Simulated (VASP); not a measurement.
# TaCo (Pm-3m) in VASP: a series of runs, part 3 of 3

VASP 6.6.1.

**5. Single point, r2SCAN, collinear spin, ferromagnetic start (14.92 Å³/atom)**

This run uses another cell than the first one, of 14.92 Å³/atom.

POSCAR

```
TaCo
1.0
    3.1017198975      0.0000000000      0.0000000000
    0.0000000000      3.1017198975      0.0000000000
    0.0000000000      0.0000000000      3.1017198975
Ta Co
1 1
Direct
    0.0000000000      0.0000000000      0.0000000000
    0.5000000000      0.5000000000      0.5000000000
```

INCAR.step1

```
PREC     = Accurate       # precision mode
ENCUT    = 520            # plane-wave cutoff, eV
ISMEAR   = 0              # smearing method
SIGMA    = 0.1            # smearing width, eV
LREAL    = F              # projectors in reciprocal space
LASPH    = T              # aspherical terms in the spheres
NELM     = 150            # most SCF steps
ISPIN    = 2              # spin polarisation
MAGMOM   = 0.2 1.86       # initial moments
LMAXMIX  = 4              # l up to which the mixer works
NBANDS   = 21             # bands
GGA      = PE             # functional
ALGO     = Normal         # electronic algorithm
EDIFF    = 1E-4           # SCF threshold, eV
LWAVE    = T              # write WAVECAR
LCHARG   = F              # write CHGCAR
```

INCAR.step2

```
PREC     = Accurate       # precision mode
ENCUT    = 520            # plane-wave cutoff, eV
EDIFF    = 1E-6           # SCF threshold, eV
ISMEAR   = 0              # smearing method
SIGMA    = 0.1            # smearing width, eV
LREAL    = F              # projectors in reciprocal space
LASPH    = T              # aspherical terms in the spheres
NELM     = 150            # most SCF steps
ALGO     = Normal         # electronic algorithm
ISIF     = 2              # what is computed and relaxed
LWAVE    = F              # write WAVECAR
LCHARG   = F              # write CHGCAR
ISPIN    = 2              # spin polarisation
MAGMOM   = 0.2 1.86       # initial moments
LORBIT   = 11             # projections on sites
LMAXMIX  = 4              # l up to which the mixer works
METAGGA  = R2SCAN         # meta-GGA
LMIXTAU  = T            
NBANDS   = 21             # bands
ISTART   = 1
```

KPOINTS

```
regular mesh
0
Gamma
  14 14 14
```

Potentials or basis: VASP PAW PBE potentials, release 64 (Ta_pv, Co).

The run is started by

```sh
$ cat potpaw_PBE.64/Ta_pv/POTCAR potpaw_PBE.64/Co/POTCAR > POTCAR
$ cp INCAR.step1 INCAR
$ mpirun -np 1 vasp_std > vasp.out
$ cp INCAR.step2 INCAR
$ mpirun -np 1 vasp_std > vasp.out
```

OUTCAR:

```text
PREC = Accurate
   ENCUT = 520
   EDIFF = 1E-6
   ISMEAR = 0
   LREAL = F
   LASPH = T
   NELM = 150
   ISIF = 2
   ISPIN = 2
   LORBIT = 11
   METAGGA = R2SCAN
   ISTART = 1

 ion  position               nearest neighbor table
   1  0.000  0.000  0.000-   2 2.69   2 2.69   2 2.69   2 2.69   2 2.69   2 2.69   2 2.69   2 2.69

   2  0.500  0.500  0.500-   1 2.69   1 2.69   1 2.69   1 2.69   1 2.69   1 2.69   1 2.69   1 2.69

  LATTYP: Found a simple cubic cell.
 ALAT       =     3.1017198975

  Lattice vectors:

 A1 = (   3.1017198975,   0.0000000000,   0.0000000000)
 A2 = (   0.0000000000,   3.1017198975,   0.0000000000)
 A3 = (   0.0000000000,   0.0000000000,   3.1017198975)

Analysis of symmetry for initial positions (statically):
=====================================================================
 Subroutine PRICEL returns:
 Original cell was already a primitive cell.

 Routine SETGRP: Setting up the symmetry group for a
 simple cubic supercell.

 Subroutine GETGRP returns: Found 48 space group operations
 (whereof 48 operations were pure point group operations)
 out of a pool of 48 trial point group operations.

The static configuration has the point symmetry O_h .

Analysis of symmetry for dynamics (positions and initial velocities):
=====================================================================
 Subroutine PRICEL returns:
 Original cell was already a primitive cell.

 Routine SETGRP: Setting up the symmetry group for a
 simple cubic supercell.

 Subroutine GETGRP returns: Found 48 space group operations
 (whereof 48 operations were pure point group operations)
 out of a pool of 48 trial point group operations.

The dynamic configuration has the point symmetry O_h .

Analysis of structural, dynamic, and magnetic symmetry:
=====================================================================
 Subroutine PRICEL returns:
 Original cell was already a primitive cell.

 Routine SETGRP: Setting up the symmetry group for a
 simple cubic supercell.

 Subroutine GETGRP returns: Found 48 space group operations
 (whereof 48 operations were pure point group operations)
 out of a pool of 48 trial point group operations.

The overall configuration has the point symmetry O_h .

 Subroutine INISYM returns: Found 48 space group operations
 (whereof 48 operations are pure point group operations),
 and found     1 'primitive' translations

----------------------------------------------------------------------------------------

                                     Primitive cell

  volume of cell :      29.8406

  direct lattice vectors                    reciprocal lattice vectors
     3.101719898  0.000000000  0.000000000     0.322401775  0.000000000  0.000000000
     0.000000000  3.101719898  0.000000000     0.000000000  0.322401775  0.000000000
     0.000000000  0.000000000  3.101719898     0.000000000  0.000000000  0.322401775

  length of vectors
     3.101719898  3.101719898  3.101719898     0.322401775  0.322401775  0.322401775

  position of ions in fractional coordinates (direct lattice)
     0.000000000  0.000000000  0.000000000
     0.500000000  0.500000000  0.500000000

[... 67 lines left out ...]
   PREC   = accura    normal or accurate (medium, high low for compatibility)
   ISTART =      1    job   : 0-new  1-cont  2-samecut
   ICHARG =      0    charge: 1-file 2-atom 10-const
   ISPIN  =      2    spin polarized calculation?
   LNONCOLLINEAR =      F non collinear calculations
   LSORBIT =      F    spin-orbit coupling
   LASPH  =      T    aspherical Exc in radial PAW
   ENCUT  =  520.0 eV  38.22 Ry    6.18 a.u.   5.77  5.77  5.77*2*pi/ulx,y,z
   NELM   =    150;   NELMIN=  2; NELMDL=  0     # of ELM steps
   EDIFF  = 0.1E-05   stopping-criterion for ELM
   LREAL  =      F    real-space projection
   EDIFFG = 0.1E-04   stopping-criterion for IOM
   NSW    =      0    number of steps for IOM
   IBRION =     -1    ionic relax: 0-MD 1-quasi-New 2-CG
   NFREE  =      0    steps in history (QN), initial steepest desc. (CG)
   ISIF   =      2    stress and relaxation
   ISYM   =      2    0-nonsym 1-usesym 2-fastsym
   POTIM  = 0.5000    time-step for ionic-motion
   TEBEG  =    0.0;   TEEND  =   0.0 temperature during run
   PSTRESS=    0.0 pullay stress
   NELECT =      20.0000    total number of electrons
   NUPDOWN=      -1.0000    fix difference up-down
   EMIN   =  10.00;   EMAX   =-10.00  energy-range for DOS
   EFERMI =   0.00;   METHOD = LEGACY
   ISMEAR =     0;   SIGMA  =   0.10  broadening in eV -4-tet -1-fermi 0-gaus
   EFERMI_NEDOS =   21; number of points for ismear=-14 and -15
   IALGO  =     38    algorithm
   IMIX   =      4    mixing-type and parameters
     AMIX     =   0.40;   BMIX     =  1.00
     AMIX_MAG =   1.60;   BMIX_MAG =  1.00
  volume/ion in A,a.u.               =      14.92       100.69
  Fermi-wavevector in a.u.,A,eV,Ry     =   1.432679  2.707371 27.926901  2.052569
  Thomas-Fermi vector in A             =   2.552280
   LORBIT       =     11    0 simple, 1 ext, 2 COOP (PROOUT), +10 PAW based schemes
   METAGGA = R2SCAN    functional components
   LHFCALC =     F    Hartree Fock is set to
   AEXX    =    0.0000 exact exchange contribution
   IVDW    =     0    specifies the selected vdW correction
   LEPSILON=     F    determine dielectric tensor
   LRPA    =     F    only Hartree local field effects (RPA)
 spin polarized calculation
 Gauss-broadening in eV      SIGMA  =   0.10
  energy-cutoff  :      520.00
  volume of cell :       29.84
 maximum number of plane-waves:       840
 NGX is ok and might be reduce to    24
   NGX = 11   NGY = 11   NGZ = 11

 number of electron      20.0000007 magnetization       1.8666459

 Free energy of the ion-electron system (eV)
  ---------------------------------------------------
  ext. energy  EPLUGINS =         0.00000000
  ---------------------------------------------------
  free energy    TOTEN  =       -62.20900410 eV

  energy without entropy =      -62.20646678  energy(sigma->0) =      -62.20773544

 E-fermi :   7.3935     XC(G=0): -13.9068

 val. band max:        7.3701397320   @ k =   0.5000   0.5000   0.0714
 cond. band min:       7.4177201483   @ k =   0.5000   0.1429   0.1429
 fundamental gap:      0.0475804163
 Fermi energy:         7.3935010604

 spin component 1

 k-point     1 :       0.0000    0.0000    0.0000
  band No.  band energies     occupation
      1     -28.2726      1.00000
      2     -28.2726      1.00000
      3     -28.2726      1.00000
      4      -1.7787      1.00000
      5       1.9244      1.00000
      6       1.9245      1.00000
[... 565 lines left out ...]
     20      23.4664      0.00000
     21      26.3558      0.00000

 [... further k-points ...]

 spin component 2

 k-point     1 :       0.0000    0.0000    0.0000
  band No.  band energies     occupation
      1     -28.1098      1.00000
      2     -28.1098      1.00000
      3     -28.1098      1.00000
      4      -1.8518      1.00000
      5       3.5813      1.00000
      6       3.5816      1.00000
[... 565 lines left out ...]
     20      24.0263      0.00000
     21      26.7191      0.00000

 [... further k-points ...]

------------------------ aborting loop because EDIFF is reached ----------------------------------------

  FORCE on cell =-STRESS in cart. coord.  units (eV):
  Direction    XX          YY          ZZ          XY          YZ          ZX
  --------------------------------------------------------------------------------------
  -------------------------------------------------------------------------------------
  Total       -1.0982449     -1.0982449     -1.0982449      0.0000000     -0.0000000      0.0000000
  in kB      -58.9660498    -58.9660498    -58.9660498      0.0000000     -0.0000000      0.0000000
  external PRESSURE =     -58.9660498 kB  Pullay stress =       0.0000000 kB

 VOLUME and BASIS-vectors are now :
 -----------------------------------------------------------------------------
  energy-cutoff  :      520.00
  volume of cell :       29.84
      direct lattice vectors                 reciprocal lattice vectors
     3.101719898  0.000000000  0.000000000     0.322401775  0.000000000  0.000000000
     0.000000000  3.101719898  0.000000000     0.000000000  0.322401775  0.000000000
     0.000000000  0.000000000  3.101719898     0.000000000  0.000000000  0.322401775

 POSITION                                       TOTAL-FORCE (eV/Angst)
 -----------------------------------------------------------------------------------
      0.00000      0.00000      0.00000         0.000000      0.000000      0.000000
      1.55086      1.55086      1.55086         0.000000      0.000000      0.000000
 -----------------------------------------------------------------------------------
    total drift:                                0.000000      0.000000     -0.000000

  FREE ENERGIE OF THE ION-ELECTRON SYSTEM (eV)
  ---------------------------------------------------
  free  energy   TOTEN  =       -62.2090041003 eV

  energy  without entropy=      -62.2064667801  energy(sigma->0) =      -62.20773544

 total charge

# of ion       s       p       d       tot
------------------------------------------
    1        0.371   6.207   2.217   8.795
    2        0.531   0.548   7.199   8.278
--------------------------------------------------
tot          0.902   6.754   9.416  17.073

 magnetization (x)

# of ion       s       p       d       tot
------------------------------------------
    1       -0.001  -0.013   0.206   0.192
    2        0.040   0.001   1.658   1.699
--------------------------------------------------
tot          0.039  -0.012   1.864   1.891
```

It took 9.8 min on 1 thread of Oxide Virtual Turin-like, shared host; peak memory 0.22 GiB.

What came out:

* Free energy: -62.2090 eV
* Pressure: -5.9 GPa
* Net moment: 1.87 μB per cell
* Site moments: Ta +0.19; Co +1.70 μB
* Valence electrons inside the program's atomic spheres: Ta 8.79; Co 8.28

Caveat: the cell stands under tension; the PAW data sets were made with another functional, which shifts forces and pressure a little; spin-orbit coupling is left out, which moves the levels of the heavy elements.

**6. Overview**

| cell | k mesh | gap on the mesh (eV) | pressure (GPa) | moment (μB) |
| --- | --- | --- | --- | --- |
| a = 3.068 Å, 2 atoms | 6 × 6 × 6 | none | 0.6 | 1.92 |
| a = 3.040 Å, 2 atoms | 14 × 14 × 14 | none | 7.5 | 1.85 |
| a = 3.102 Å, 2 atoms | 14 × 14 × 14 | none | -5.9 | 1.87 |

Alike in all rows: task single point; level r2SCAN; potentials or basis VASP PAW PBE potentials, release 64 (Ta_pv, Co); spin collinear, ferromagnetic start; cutoff (eV) 520; smearing gaussian 0.1 eV.

Caveats: the PAW data sets were made with another functional, which shifts forces and pressure a little; spin-orbit coupling is left out, which moves the levels of the heavy elements; the cell stands under pressure (at least some runs); the cell stands under tension (at least some runs).

Absolute energies hang on the potentials; compare differences alone.

The gap in the log of VASP goes by the Fermi energy; the results here count the filled bands.